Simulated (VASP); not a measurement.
# HoN (Fm-3m) in VASP: single point with PBEsol

Aim: the single point of HoN with PBEsol.

Everything below comes from runs of VASP 6.6.1. Logs are shortened: lines on timing, memory, paths and dates and some standing lists are left out, and cuts for length are marked.

## (1) The undisturbed crystal

Symmetry: Fm-3m, No. 225, cubic system. The conventional cell has a = 4.870 Å, b = 4.870 Å, c = 4.870 Å, α = 90.00°, β = 90.00°, γ = 90.00°. Ho (site symmetry m-3m) is surrounded by 6 N at 2.44 Å. N (site symmetry m-3m) has 6 Ho at 2.44 Å as nearest neighbours.

## (2) Single point, PBEsol, collinear spin, typed start (functional pbesol, volume scaled by 1.04)

Contents of INCAR:

```
SYSTEM = HoN
PREC     = Accurate       ! precision mode
ENCUT    = 520            ! plane-wave cutoff, eV
EDIFF    = 1E-6           ! SCF threshold, eV
ISMEAR   = -1             ! smearing method
SIGMA    = 0.08           ! smearing width, eV
LREAL    = .False.        ! projectors in reciprocal space
LASPH    = .True.         ! aspherical terms in the spheres
NELM     = 150            ! most SCF steps
ALGO     = Normal         ! electronic algorithm
ISIF     = 2              ! what is computed and relaxed
LWAVE    = .False.        ! write WAVECAR
LCHARG   = .False.        ! write CHGCAR
ISPIN    = 2              ! spin polarisation
MAGMOM   = 4 0            ! initial moments
LORBIT   = 11             ! projections on sites
LMAXMIX  = 6              ! l up to which the mixer works
GGA      = PS             ! functional
NBANDS   = 24             ! bands
```

Contents of KPOINTS:

```
regular mesh
0
Gamma
  12 12 12
  0 0 0
```

Contents of POSCAR:

```
HoN
1.0
    0.0000000000      2.4670431483      2.4670431483
    2.4670431483      0.0000000000      2.4670431483
    2.4670431483      2.4670431483      0.0000000000
Ho N
1 1
Direct
    0.0000000000      0.0000000000      0.0000000000
    0.5000000000      0.5000000000      0.5000000000
```

Potentials or basis: VASP PAW PBE potentials, release 64 (Ho, N).

Run with:

```
$ cat potpaw_PBE.64/Ho/POTCAR potpaw_PBE.64/N/POTCAR > POTCAR
$ mpirun -np 1 vasp_std > vasp.out
```

OUTCAR:

```text
SYSTEM = HoN
   PREC = Accurate
   ENCUT = 520
   EDIFF = 1E-6
   ISMEAR = -1
   LREAL = .False.
   LASPH = .True.
   NELM = 150
   ISIF = 2
   ISPIN = 2
   LORBIT = 11
   GGA = PS

 ion  position               nearest neighbor table
   1  0.000  0.000  0.000-   2 2.47   2 2.47   2 2.47   2 2.47   2 2.47   2 2.47
   2  0.500  0.500  0.500-   1 2.47   1 2.47   1 2.47   1 2.47   1 2.47   1 2.47

  LATTYP: Found a face centered cubic cell.
 ALAT       =     4.9340862966

  Lattice vectors:

 A1 = (   0.0000000000,   2.4670431483,   2.4670431483)
 A2 = (   2.4670431483,   0.0000000000,   2.4670431483)
 A3 = (   2.4670431483,   2.4670431483,   0.0000000000)

Analysis of symmetry for initial positions (statically):
=====================================================================
 Subroutine PRICEL returns:
 Original cell was already a primitive cell.

 Routine SETGRP: Setting up the symmetry group for a
 face centered cubic supercell.

 Subroutine GETGRP returns: Found 48 space group operations
 (whereof 48 operations were pure point group operations)
 out of a pool of 48 trial point group operations.

The static configuration has the point symmetry O_h .

Analysis of symmetry for dynamics (positions and initial velocities):
=====================================================================
 Subroutine PRICEL returns:
 Original cell was already a primitive cell.

 Routine SETGRP: Setting up the symmetry group for a
 face centered cubic supercell.

 Subroutine GETGRP returns: Found 48 space group operations
 (whereof 48 operations were pure point group operations)
 out of a pool of 48 trial point group operations.

The dynamic configuration has the point symmetry O_h .

Analysis of structural, dynamic, and magnetic symmetry:
=====================================================================
 Subroutine PRICEL returns:
 Original cell was already a primitive cell.

 Routine SETGRP: Setting up the symmetry group for a
 face centered cubic supercell.

 Subroutine GETGRP returns: Found 48 space group operations
 (whereof 48 operations were pure point group operations)
 out of a pool of 48 trial point group operations.

The overall configuration has the point symmetry O_h .

[... 111 lines left out ...]
   EMIN   =  10.00;   EMAX   =-10.00  energy-range for DOS
   EFERMI =   0.00;   METHOD = LEGACY
   ISMEAR =    -1;   SIGMA  =   0.08  broadening in eV -4-tet -1-fermi 0-gaus
   EFERMI_NEDOS =   21; number of points for ismear=-14 and -15
   IALGO  =     38    algorithm
   IMIX   =      4    mixing-type and parameters
     AMIX     =   0.40;   BMIX     =  1.00
     AMIX_MAG =   1.60;   BMIX_MAG =  1.00
  volume/ion in A,a.u.               =      15.02       101.33
  Fermi-wavevector in a.u.,A,eV,Ry     =   1.560316  2.948570 33.124550  2.434586
  Thomas-Fermi vector in A             =   2.663546
   LORBIT       =     11    0 simple, 1 ext, 2 COOP (PROOUT), +10 PAW based schemes
   GGA     = PS    functional components
   LHFCALC =     F    Hartree Fock is set to
   AEXX    =    0.0000 exact exchange contribution
   IVDW    =     0    specifies the selected vdW correction
   LEPSILON=     F    determine dielectric tensor
   LRPA    =     F    only Hartree local field effects (RPA)
 spin polarized calculation
  energy-cutoff  :      520.00
  volume of cell :       30.03
 maximum number of plane-waves:       869
 NGX is ok and might be reduce to    28
   NGX = 13   NGY = 13   NGZ = 13

 number of electron      25.9999988 magnetization       3.9948913

 Free energy of the ion-electron system (eV)
  ---------------------------------------------------
  ext. energy  EPLUGINS =         0.00000000
  ---------------------------------------------------
  free energy    TOTEN  =       -18.27797178 eV

  energy without entropy =      -17.98964345  energy(sigma->0) =      -18.13380761

 E-fermi :   3.2357     XC(G=0): -11.9591

 val. band max:        3.2354731827   @ k =   0.5000   0.3333   0.0833
 cond. band min:       3.2362709647   @ k =   0.2500   0.0833   0.0000
 fundamental gap:      0.0007977820
 Fermi energy:         3.2357342330

 spin component 1

 k-point     1 :       0.0000    0.0000    0.0000
  band No.  band energies     occupation
      1     -44.4105      1.00000
      2     -18.8697      1.00000
      3     -18.8697      1.00000
      4     -18.8697      1.00000
      5     -10.1359      1.00000
      6      -0.1631      1.00000
[... 637 lines left out ...]
     23      17.8068      0.00000
     24      18.1771      0.00000

 [... further k-points ...]

 spin component 2

 k-point     1 :       0.0000    0.0000    0.0000
  band No.  band energies     occupation
      1     -42.7768      1.00000
      2     -17.6937      1.00000
      3     -17.6937      1.00000
      4     -17.6937      1.00000
      5      -9.9161      1.00000
      6       2.0022      1.00000
[... 637 lines left out ...]
     23      18.2361      0.00000
     24      18.4978      0.00000

 [... further k-points ...]
[... 5 lines left out ...]
  --------------------------------------------------------------------------------------
  -------------------------------------------------------------------------------------
  Total       -2.2497800     -2.2497800     -2.2497800      0.0000000      0.0000000      0.0000000
  in kB     -120.0301634   -120.0301634   -120.0301634      0.0000000      0.0000000      0.0000000
  external PRESSURE =    -120.0301634 kB  Pullay stress =       0.0000000 kB

 VOLUME and BASIS-vectors are now :
 -----------------------------------------------------------------------------
  energy-cutoff  :      520.00
  volume of cell :       30.03
      direct lattice vectors                 reciprocal lattice vectors
     0.000000000  2.467043148  2.467043148    -0.202671769  0.202671769  0.202671769
     2.467043148  0.000000000  2.467043148     0.202671769 -0.202671769  0.202671769
     2.467043148  2.467043148  0.000000000     0.202671769  0.202671769 -0.202671769

 POSITION                                       TOTAL-FORCE (eV/Angst)
 -----------------------------------------------------------------------------------
      0.00000      0.00000      0.00000         0.000000     -0.000000     -0.000000
      2.46704      2.46704      2.46704        -0.000000      0.000000      0.000000
 -----------------------------------------------------------------------------------
    total drift:                               -0.000000      0.000000      0.000000

  FREE ENERGIE OF THE ION-ELECTRON SYSTEM (eV)
  ---------------------------------------------------
  free  energy   TOTEN  =       -18.2779717751 eV

  energy  without entropy=      -17.9896434481  energy(sigma->0) =      -18.13380761

 total charge

# of ion       s       p       d       f       tot
--------------------------------------------------
    1        2.068   5.778   0.522  10.087  18.455
    2        1.242   2.357   0.000   0.000   3.599
--------------------------------------------------
tot          3.310   8.135   0.522  10.087  22.054

 magnetization (x)

# of ion       s       p       d       f       tot
--------------------------------------------------
    1        0.002  -0.024   0.027   3.789   3.794
    2        0.002   0.099   0.000   0.000   0.101
--------------------------------------------------
tot          0.004   0.076   0.027   3.789   3.896
```

OSZICAR:

```text
N       E                     dE             d eps       ncg     rms          rms(c)
DAV:   1     0.133752578465E+03    0.13375E+03   -0.95661E+03  9848   0.598E+03
DAV:   2    -0.520631843915E+01   -0.13896E+03   -0.12437E+03  9520   0.523E+02
[... 38 lines left out ...]
DAV:  41    -0.182779762915E+02   -0.14741E-03   -0.20499E-04 13216   0.375E-01    0.495E-01
DAV:  42    -0.182779738999E+02    0.23916E-05   -0.56768E-05 12832   0.257E-01    0.123E-01
DAV:  43    -0.182779764540E+02   -0.25541E-05   -0.24499E-05 10992   0.808E-02    0.890E-02
DAV:  44    -0.182779742317E+02    0.22223E-05   -0.17539E-06  3952   0.567E-02    0.110E-01
DAV:  45    -0.182779724416E+02    0.17901E-05   -0.12552E-06  3760   0.407E-02    0.858E-02
DAV:  46    -0.182779717751E+02    0.66643E-06   -0.90046E-07  4288   0.390E-02
   1 F= -.18277972E+02 E0= -.18133808E+02  d E =-.288328E+00  mag=     3.9951
```

stdout:

```text
POSCAR found type information on POSCAR HoN
 POSCAR found :  2 types and       2 ions
 scaLAPACK will be used
 -----------------------------------------------------------------------------
|                                                                             |
|                                                                             |
|     You enforced a specific xc type in the INCAR file but a different       |
|     I HOPE YOU KNOW WHAT YOU ARE DOING!                                     |
|                                                                             |
 -----------------------------------------------------------------------------

 LDA part: xc-table for (Slater+PW92), standard interpolation
 POSCAR, INCAR and KPOINTS ok, starting setup
 FFT: planning ... GRIDC
 FFT: planning ... GRID_SOFT
 FFT: planning ... GRID
 WAVECAR not read
 entering main loop
```

Run time: 3.6 min. Hardware: 1 thread of Intel Xeon Platinum 8559C (Emerald Rapids), shared host; peak memory 0.26 GiB.

Results:

```yaml
Free_energy: -18.2780 eV
Pressure: -12.0 GPa
Band_gap_on_the_k_mesh: none (metal or under the smearing width)
Net_moment: 3.99 μB per cell
Site_moments: Ho +3.79; N +0.10 μB
Valence_electrons_inside_the_program's_atomic_spheres: Ho 18.45; N 3.60
```

Levels at points of the mesh, in eV from the Fermi level:
Spin up:
```tsv
k point	band 13	band 14	band 15	band 16	band 17	band 18
(0.00, 0.00, 0.00)	0.03	0.03	0.03	3.09	3.09	3.09
(0.50, 0.00, 0.00)	-2.78	-2.57	-2.57	5.50	6.50	6.50
(0.50, 0.50, 0.00)	-1.90	-0.48	-0.48	0.05	6.95	7.04
```
Spin down:
| k point | band 9 | band 10 | band 11 | band 12 | band 13 | band 14 |
| --- | --- | --- | --- | --- | --- | --- |
| (0.00, 0.00, 0.00) | -0.23 | 0.10 | 0.10 | 0.10 | 1.19 | 1.19 |
| (0.50, 0.00, 0.00) | -0.14 | -0.08 | -0.08 | 0.05 | 0.05 | 0.06 |
| (0.50, 0.50, 0.00) | -0.06 | -0.02 | 0.01 | 0.01 | 0.01 | 0.25 |

Caveat: the magnetic or orbital state may not be the lowest; the PAW data sets were made with another functional, which shifts forces and pressure a little; spin-orbit coupling is left out, which moves the levels of the heavy elements; without U or exact exchange the f levels are misplaced, which can shift volumes.
